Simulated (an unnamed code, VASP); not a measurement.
# Ba6Mg23 (Fm-3m) in two plane-wave programs, part 3 of 3

Aim: how closely do two programs agree when they are given the same cell, functional and k mesh? Of the first pair: The structure shown is the start of the unnamed-code relaxation below; VASP solves that cell, so the two are compared at the walk's first step.

VASP 6.6.1 and the unnamed code.

So far. Step 4 (Differences): The forces differ by 5.2 meV/Å r.m.s., which is 13.8 % of the r.m.s. force of 0.038 eV/Å (both taken over all components). Step 5 (unnamed code: relaxation, LDA): This is the run of step 2 again, met here at its other cell.

### Step 6. VASP: single point, LDA, relaxed cell, pair 2

Level of this step: LDA; plane waves and PAW (Ba_sv, Mg) (VASP).

The same cell, functional (in two slightly different forms), mesh and smearing now go to VASP, with its own data sets.

The input, INCAR:

```
SYSTEM = Ba6Mg23
PREC = Accurate
ENCUT = 600
EDIFF = 1E-06
NELM = 120
ISMEAR = -1
SIGMA = 0.05
LREAL = .FALSE.
ALGO = Normal
GGA = PW92
NBANDS = 76
LORBIT = 11
LWAVE = .FALSE.
LCHARG = .FALSE.
ISIF = 2
LASPH = .TRUE.
GGA_COMPAT = .FALSE.
KPAR = 4
```

The input, POSCAR:

```
Ba6Mg23
1.0
    0.0000000000      7.4164514947      7.4164514947
    7.4164514947      0.0000000000      7.4164514947
    7.4164514947      7.4164514947      0.0000000000
Ba Mg
6 23
Direct
    0.2114679997      0.7885320003      0.2114679997
    0.2114679997      0.7885320003      0.7885320003
    0.2114679997      0.2114679997      0.7885320003
    0.7885320003      0.2114679997      0.2114679997
    0.7885320003      0.7885320003      0.2114679997
    0.7885320003      0.2114679997      0.7885320003
    0.6220347812      0.6220347812      0.6220347812
    0.1761768597      0.4714694210      0.1761768597
    0.0000000000      0.5000000000      0.5000000000
    0.5000000000      0.5000000000      0.5000000000
    0.8238231403      0.8238231403      0.8238231403
    0.8238231403      0.8238231403      0.5285305790
    0.1761768597      0.1761768597      0.4714694210
    0.6220347812      0.6220347812      0.1338956565
    0.3779652188      0.8661043435      0.3779652188
    0.5000000000      0.5000000000      0.0000000000
    0.1338956565      0.6220347812      0.6220347812
    0.8661043435      0.3779652188      0.3779652188
    0.8238231403      0.5285305790      0.8238231403
    0.1761768597      0.1761768597      0.1761768597
    0.4714694210      0.1761768597      0.1761768597
    0.5000000000      1.0000000000      0.5000000000
    0.6220347812      0.1338956565      0.6220347812
    0.3779652188      0.3779652188      0.3779652188
    0.3779652188      0.3779652188      0.8661043435
    0.5000000000      1.0000000000      0.0000000000
    0.5285305790      0.8238231403      0.8238231403
    0.0000000000      0.5000000000      0.0000000000
    0.0000000000      1.0000000000      0.5000000000
```

The input, KPOINTS:

```
Automatic mesh
0
Gamma
5 5 5
0 0 0
```

PAW data sets: Ba_sv and Mg (LDA family, release 64).

Command:

```sh
$ mpirun -np 4 vasp_std
```

The program printed:

```text
[banner, memory and clock lines left out]
running    4 mpi-ranks, on    1 nodes
[...]
[... a notice as in an earlier step ...]

 [... a notice as in an earlier step ...]

 LDA part: xc-table for (Slater(with rela. corr.)+PW92), standard interpolation
 POSCAR, INCAR and KPOINTS ok, starting setup
[...]
entering main loop
       N       E                     dE             d eps       ncg     rms          rms(c)
DAV:   1     0.597829155401E+03    0.59783E+03   -0.40137E+04  1520   0.123E+03
DAV:   2     0.237991034175E+02   -0.57403E+03   -0.55474E+03  2132   0.199E+02
DAV:   3    -0.557312439054E+02   -0.79530E+02   -0.78085E+02  1984   0.703E+01
DAV:   4    -0.586178817013E+02   -0.28866E+01   -0.28626E+01  2152   0.116E+01
[...]
DAV:  11    -0.577914836031E+02    0.12049E-04   -0.14377E-04  2064   0.303E-02    0.185E-02
DAV:  12    -0.577914771547E+02    0.64484E-05   -0.18465E-05  1968   0.128E-02    0.379E-03
DAV:  13    -0.577914768374E+02    0.31725E-06   -0.20932E-06  1288   0.319E-03
   1 F= -.57791477E+02 E0= -.57707575E+02  d E =-.167805E+00
```

From OUTCAR (step 6):

```text
  Total       -0.8962110     -0.8962110     -0.8962110      0.0000000      0.0000000      0.0000000
  in kB       -1.7599583     -1.7599583     -1.7599583      0.0000000      0.0000000      0.0000000
  external PRESSURE =      -1.7599583 kB  Pullay stress =       0.0000000 kB

 POSITION                                       TOTAL-FORCE (eV/Angst)
 -----------------------------------------------------------------------------------
      7.41645      3.13668      7.41645         0.000000      0.015200     -0.000000
     11.69622      7.41645      7.41645        -0.015200     -0.000000     -0.000000
      7.41645      7.41645      3.13668         0.000000     -0.000000      0.015200
      3.13668      7.41645      7.41645         0.015200     -0.000000     -0.000000
      7.41645      7.41645     11.69622         0.000000     -0.000000     -0.015200
      7.41645     11.69622      7.41645         0.000000     -0.015200     -0.000000
      9.22658      9.22658      9.22658         0.003358      0.003358      0.003358
      4.80324      2.61321      4.80324        -0.004319      0.004319     -0.004319
      7.41645      3.70823      3.70823         0.000000     -0.000000     -0.000000
      7.41645      7.41645      7.41645         0.000000     -0.000000     -0.000000
     12.21969     12.21969     12.21969        -0.004319     -0.004319     -0.004319
     10.02967     10.02967     12.21969         0.004319      0.004319     -0.004319
      4.80324      4.80324      2.61321        -0.004319     -0.004319      0.004319
      5.60632      5.60632      9.22658        -0.003358     -0.003358      0.003358
[...]
-----------------------------------------------------------------------------------
    total drift:                                0.000000      0.000000     -0.000000

  FREE ENERGIE OF THE ION-ELECTRON SYSTEM (eV)
  ---------------------------------------------------
  free  energy   TOTEN  =       -57.7914768374 eV

  energy  without entropy=      -57.6236722289  energy(sigma->0) =      -57.70757453

[... 1 part as in an earlier step ...]

[... 2 further parts left out ...]
[key lines of the parts left out:]
E-fermi :   2.3028
```

The run ends at a pressure of -0.18 GPa, with forces up to 0.015 eV/Å.

### Step 7. Side by side

What differs besides the data sets and the points named for the pairs above, as far as they apply: the data sets hold 290 valence electrons in the unnamed code (on its default PAW (the set named soft_2) files) and 106 in VASP; the cutoff is 420 eV in the unnamed code and 600 eV in VASP; the unnamed code's pressure holds a Pulay correction, VASP's none. Total energies have different zeros and are not compared.

The two programs side by side:

| quantity | unnamed code | VASP | difference |
| --- | --- | --- | --- |
| pressure (GPa) | 0.00 | -0.18 | +0.17 |

The largest component of a force difference here is 16 meV/Å.

### Step 8. Summary of results

* r.m.s. force difference (single point, LDA, start cell, pair 1): 5.2 meV/Å
* difference in pressure (single point, LDA, relaxed cell, pair 2): 0.17 GPa

The r.m.s. force difference is 5.2 meV/Å (single point, LDA, start cell, pair 1), within the 12 meV/Å picked in this series as the mark of a large difference. The data sets hold unlike numbers of valence electrons (290 in the unnamed code and 106 in VASP), so part of the differences may come from the potentials. Such differences can come from data sets, numerical settings and the points named under the comparisons, not from the functional's error against experiment.

[Lines on the potential files, build, host, timing and source positions are cut from VASP's logs without a mark.]

[Logs are printed without paths, hosts, clocks, repeated set-up lines and the standing remarks that a program may print on its own settings, such as how far it seeks lower states.]

[Hosts, paths, dates, database ids (printed as entryN), source tags and the programs' standing remarks are cut or masked in the printed files.]

[VASP runs that did not converge can be left out without a line of their own.]
